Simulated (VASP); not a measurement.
# Gap, carriers and strain in PbS, part 11 of 11

The runs below take PbS at its given cell and follow the band edges through several levels. The start is a computed cell from the Materials Project.

VASP 6.6.1, plane waves and PAW; the level of theory is named at each step.

So far. Step 24 (Bands of the strained cell): The path shows a direct gap of 0.37 eV (valence top at L, conduction bottom at L). Step 26 (Orbitals for bands with HSE06): At this level the gap is 0.46 eV on the k-mesh of the self-consistent run, which can miss the band edges.

**27. Bands with HSE06**

This step: HSE06; plane waves and PAW (Pb_d, S) (VASP 6.6.1).

A quarter of screened exact exchange corrects much of the semilocal gap error; its cost forces a coarser mesh.

Input file INCAR:

```
SYSTEM = PbS
PREC = Accurate
ENCUT = 400
EDIFF = 1E-06
NELM = 100
ISMEAR = 0
SIGMA = 0.02
LREAL = .FALSE.
ALGO = Normal
LHFCALC = .TRUE.
AEXX = 0.25
GGA = PE
HFSCREEN = 0.2
LASPH = .TRUE.
NBANDS = 16
PRECFOCK = Fast
LORBIT = 11
LWAVE = .FALSE.
LCHARG = .FALSE.
KPAR = 4
ISIF = 2
```

Input file POSCAR:

```
PbS
1.0
    2.1126620170      1.2197459840      3.4519160000
   -2.1126620170      1.2197459840      3.4519160000
    0.0000000000     -2.4394919680      3.4519160000
Pb S
1 1
Direct
    0.0194340000      0.0194340000      0.0194340000
    0.5249640000      0.5249640000      0.5249640000
```

Input file KPOINTS:

```
Automatic mesh
0
Gamma
4 4 4
0 0 0
```

Input file KPOINTS_OPT:

```
Line mode
8
Line-mode
Reciprocal
  0.00000000   0.00000000   0.00000000 GAMMA
  0.50000000   0.00000000   0.00000000 L

  0.50000000   0.00000000   0.00000000 L
  0.50000000   0.24990571  -0.24990571 B1

  0.75009429   0.50000000   0.24990571 B
  0.50000000   0.50000000   0.50000000 Z

  0.50000000   0.50000000   0.50000000 Z
  0.00000000   0.00000000   0.00000000 GAMMA

  0.00000000   0.00000000   0.00000000 GAMMA
  0.37495286   0.00000000  -0.37495286 X

  0.62504714   0.37495286   0.00000000 Q
  0.50000000   0.50000000   0.00000000 F

  0.50000000   0.50000000   0.00000000 F
  0.62504714   0.62504714   0.24990571 P1

  0.62504714   0.62504714   0.24990571 P1
  0.50000000   0.50000000   0.50000000 Z

  0.50000000   0.00000000   0.00000000 L
  0.75009429   0.37495286   0.37495286 P
```

PAW data sets: Pb_d and S (LDA family, release 64).

The run starts from files that an earlier step left in the folder.

Run with:

```bash
$ mpirun -np 4 vasp_std
```

What it wrote:

```text
[banner, memory and clock lines left out]
running    4 mpi-ranks, on    1 nodes
 distrk:  each k-point on    1 cores,    4 groups
 distr:  one band on    1 cores,    1 groups

 POSCAR found type information on POSCAR PbS
 POSCAR found :  2 types and       2 ions
 [... a notice as in an earlier step ...]

 LDA part: xc-table for (Slater+PW92), standard interpolation
 found WAVECAR, reading the header
 POSCAR, INCAR and KPOINTS ok, starting setup
 FFT: planning ... GRIDC
 FFT: planning ... GRID_SOFT
 FFT: planning ... GRID
 reading WAVECAR
 the WAVECAR file was read successfully
 initial charge from wavefunction
 entering main loop
       N       E                     dE             d eps       ncg     rms          rms(c)
DAV:   1    -0.104583536485E+02   -0.10458E+02   -0.41205E-01   512   0.741E+00    0.111E+00
DAV:   2    -0.104623926326E+02   -0.40390E-02   -0.26500E-02   528   0.103E+00    0.692E-01
DAV:   3    -0.104613434237E+02    0.10492E-02   -0.23508E-03   672   0.514E-01    0.429E-01
DAV:   4    -0.104611755953E+02    0.16783E-03   -0.48035E-04   576   0.230E-01    0.249E-01
DAV:   5    -0.104611251318E+02    0.50463E-04   -0.55486E-05   592   0.976E-02    0.131E-01
DAV:   6    -0.104611045960E+02    0.20536E-04   -0.15519E-05   560   0.452E-02    0.615E-02
DAV:   7    -0.104610990137E+02    0.55823E-05   -0.54357E-06   568   0.208E-02    0.267E-02
DAV:   8    -0.104610976065E+02    0.14072E-05   -0.14790E-06   536   0.108E-02    0.124E-02
DAV:   9    -0.104610974009E+02    0.20554E-06   -0.51808E-07   376   0.653E-03
   1 F= -.10461097E+02 E0= -.10461097E+02  d E =-.352765E-26
 Start KPOINTS_OPT (optional k-point list driver)
k-point batch [1-13\72]
       N       E                     dE             ncg
DAV:   1     0.542798694505E+03   -0.44124E+04      416
DAV:   2    -0.160011390204E+04   -0.21429E+04      448
DAV:   3    -0.178597485113E+04   -0.18586E+03      536
DAV:   4    -0.179201450983E+04   -0.60397E+01      480
DAV:   5    -0.179219141259E+04   -0.17690E+00      608
DAV:   6    -0.179219939386E+04   -0.79813E-02      632
DAV:   7    -0.179219948128E+04   -0.87420E-04      616
DAV:   8    -0.179219948201E+04   -0.72965E-06      464
[...]
k-point batch [66-72\72]
       N       E                     dE             ncg
DAV:   1     0.342927968831E+04   -0.38548E+04      224
DAV:   2     0.234659931727E+04   -0.10827E+04      248
DAV:   3     0.225534471756E+04   -0.91255E+02      272
DAV:   4     0.225234057553E+04   -0.30041E+01      296
DAV:   5     0.225225934269E+04   -0.81233E-01      328
DAV:   6     0.225225559087E+04   -0.37518E-02      360
DAV:   7     0.225225554808E+04   -0.42786E-04      320
DAV:   8     0.225225554774E+04   -0.34287E-06      240
```

Wall time 3.9 min (4 MPI ranks of AMD EPYC 9R45, shared host); peak memory 0.98 GiB; 16 min of CPU time.

OUTCAR, selected parts (step 27):

```text
   k-points           NKPTS =     13   k-points in BZ     NKDIM =     64   number of bands    NBANDS=     16

   NELECT =      20.0000    total number of electrons

  exchange ACFDT corr.  =         0.00000000  see jH, gK, PRB 81, 115126

 E-fermi :   5.3923

 k-point     1 :       0.0000    0.0000    0.0000
  band No.  band energies     occupation
    ...
      6      -9.6549      2.00000
      7      -1.1688      2.00000
      8       2.8526      2.00000
      9       2.8526      2.00000
     10       2.8566      2.00000
     11      11.2369      0.00000
     12      11.2670      0.00000
     13      11.2670      0.00000
     14      12.7753      0.00000
     15      12.7753      0.00000
    ...

  Total       -0.1043108     -0.1043108     -0.0969498      0.0000000      0.0000000      0.0000000
  in kB       -3.1313322     -3.1313322     -2.9103588      0.0000000      0.0000000      0.0000000
  external PRESSURE =      -3.0576744 kB  Pullay stress =       0.0000000 kB

 POSITION                                       TOTAL-FORCE (eV/Angst)
 -----------------------------------------------------------------------------------
      0.00000      0.00000      0.20125         0.000000     -0.000000     -0.026599
      0.00000      0.00000      5.43639         0.000000      0.000000      0.026599
 -----------------------------------------------------------------------------------
    total drift:                               -0.000001      0.000001      0.000270

  FREE ENERGIE OF THE ION-ELECTRON SYSTEM (eV)
  ---------------------------------------------------
  free  energy   TOTEN  =       -10.4610974009 eV

  energy  without entropy=      -10.4610974009  energy(sigma->0) =      -10.46109740

[... 7 parts as in an earlier step ...]

[... 9 further parts left out ...]
```

The k-mesh is coarse for exact exchange; levels may shift by about 0.1 eV on a finer one.

This step gave:

- SCF cycles: 9
- free energy (TOTEN): -10.46 eV
- Fermi energy: 5.392 eV
- pressure: -0.3058 GPa
- least gap on mesh and path: 0.9222 eV
- least direct gap on mesh and path: 0.9222 eV

Electronic bands along the path, in eV, zero at the valence-band top; v1 is the highest filled band, c1 the lowest empty one:

```
          point     v4     v3     v2     v1    c1    c2    c3    c4
              Γ  -6.42  -2.39  -2.39  -2.39  5.99  6.02  6.02  7.53
0.43 of the way  -7.68  -2.27  -2.27  -1.44  3.43  4.25  4.26  7.50
              L  -9.48  -2.02  -2.02   0.00  0.92  2.59  2.60  9.47
0.43 of the way  -9.17  -3.44  -2.91  -1.02  2.00  3.72  4.45  8.87
             B1  -8.46  -4.79  -4.78  -1.14  2.83  5.45  5.45  9.04
      jump to B  -8.46  -4.79  -4.78  -1.14  2.83  5.45  5.45  9.04
0.43 of the way  -8.95  -4.00  -3.58  -1.12  2.31  4.45  5.00  8.83
              Z  -9.47  -2.01  -2.01  -0.02  0.94  2.59  2.59  9.47
0.43 of the way  -8.32  -2.19  -2.19  -1.00  2.53  3.58  3.58  7.82
              Γ  -6.42  -2.39  -2.39  -2.39  5.99  6.02  6.02  7.53
0.43 of the way  -7.97  -3.13  -1.96  -0.88  2.52  3.46  4.95  8.10
              X  -8.51  -5.16  -3.20  -2.64  4.00  4.87  5.88  6.99
      jump to Q  -8.51  -5.16  -3.20  -2.64  4.00  4.87  5.88  6.99
0.43 of the way  -8.02  -5.46  -3.55  -3.31  4.53  5.86  6.24  6.39
              F  -7.64  -5.60  -3.74  -3.73  4.48  6.45  6.55  6.56
0.43 of the way  -7.87  -5.52  -3.64  -3.48  4.55  6.13  6.33  6.41
             P1  -8.51  -5.16  -3.20  -2.63  3.99  4.87  5.88  7.00
0.43 of the way  -9.07  -3.94  -2.62  -1.62  2.64  3.65  4.86  8.38
              Z  -9.47  -2.01  -2.01  -0.02  0.94  2.59  2.59  9.47
      jump to L  -9.48  -2.02  -2.02   0.00  0.92  2.59  2.60  9.47
0.43 of the way  -9.25  -3.31  -2.41  -1.18  2.07  3.25  4.23  8.81
              P  -8.51  -5.16  -3.20  -2.63  3.99  4.87  5.88  7.00
```

Of the projections kept (Pb, S), the largest for each band there; the rest of the weight can lie on other orbitals:

```
point       v4      v3      v2      v1       c1       c2       c3       c4
    Γ  Pb 0.69  S 0.88  S 0.88  S 0.88  Pb 0.88  Pb 0.88  Pb 0.88  Pb 0.99
    L  Pb 0.88  S 0.94  S 0.94  S 0.59  Pb 0.72  Pb 1.00  Pb 1.00   S 0.67
   B1  Pb 0.95  S 0.70  S 0.70  S 0.78  Pb 0.90   S 0.64   S 0.64  Pb 0.82
    B  Pb 0.95  S 0.70  S 0.70  S 0.78  Pb 0.90   S 0.64   S 0.64  Pb 0.82
    Z  Pb 0.88  S 0.94  S 0.94  S 0.58  Pb 0.70  Pb 1.00  Pb 1.00   S 0.66
    Γ  Pb 0.69  S 0.88  S 0.88  S 0.88  Pb 0.88  Pb 0.88  Pb 0.88  Pb 0.99
```

The electronic bands as a text plot (rows in eV, shown from -8.0 to 6.4 only; labels by their first letter):

```
    6.1 |+                           +         +++ +++
    5.5 | +          +++++          + +++    ++ +    +++       ++
    4.9 |  +        ++   ++        +  ++ ++++  +        +     +
    4.3 |  ++      ++     +       ++    +      +++++++++     + ++
    3.7 |   ++    ++       +     ++     +++  ++       + ++    + +
    3.1 |     +  ++    +   ++  ++          ++++        + ++ ++ +
    2.5 |    + +++  +++ +++ +++  +       ++ +           + +++ +
    1.9 |     +   ++       +   ++          +                 +
    1.3 |      + +          + +                          ++ +
    0.7 |       +            +                             +
    0.1 |      **            *                             *
   -0.5 |     *  **        ** ***          *             ** *
   -1.1 |    *     ********      *       ** *                *
   -1.7 |  **                     **    **** **         *     *
   -2.3 |**********        **************   *         ** ***** **
   -2.9 |         **       *            ***  ****    *****    ***
   -3.5 |          **     *                *    ******       *
   -4.1 |           **   **                 *           *     *
   -4.7 |            *****                   **       **       **
   -5.3 |                                      *** ***
   -5.9 |                                         *
   -6.5 |**                         ****
   -7.1 |  *                       *    *
   -7.7 |   *                     *      **      ***
         Γ      L     B|B    Z       Γ        X|Q F  P    Z|L   P
```

At this level the gap is 0.92 eV.

**28. Outcome**

| Item | Value |
| --- | --- |
| gap, LDA | 0.305 eV |
| gap with spin-orbit coupling | 0.0590 eV |
| gap, HSE06 without spin-orbit coupling | 0.922 eV |
| electron masses, over edge bands and x, y, z, with spin-orbit coupling | 0.043 to 0.20 electron masses |
| hole masses, over edge bands and x, y, z, with spin-orbit coupling | 0.044 to 0.16 electron masses |
| mean electronic dielectric constant | 20.4 |

In words: In this R3m structure, which need not be the stable phase, the LDA gap is 0.30 eV and direct. Spin-orbit coupling changes the gap by -0.25 eV. HSE06, on a coarser mesh, gives 0.92 eV, 0.62 eV more. The two step lengths give masses within 96 % of each other, so some bands are far from parabolic or cross near the edge, and a single mass describes them poorly. Stretching all axes by 0.5 % moves the gap by +120 meV. Where a small direct gap sets a mass, a semilocal functional that makes the gap too small makes the mass too light; phonons, excitons and temperature are left out.

[Lines on the potential files, build, host, timing and source positions are cut from VASP's logs without a mark.]

[Logs are printed without paths, hosts, clocks, repeated set-up lines and the standing remarks that a program may print on its own settings, such as how far it seeks lower states.]

[Hosts, paths, dates, database ids (printed as entryN), source tags and the programs' standing remarks are cut or masked in the printed files.]

[In band tables of VASP the shares of atoms and orbitals are scaled to a sum of 1 inside the atoms' spheres.]
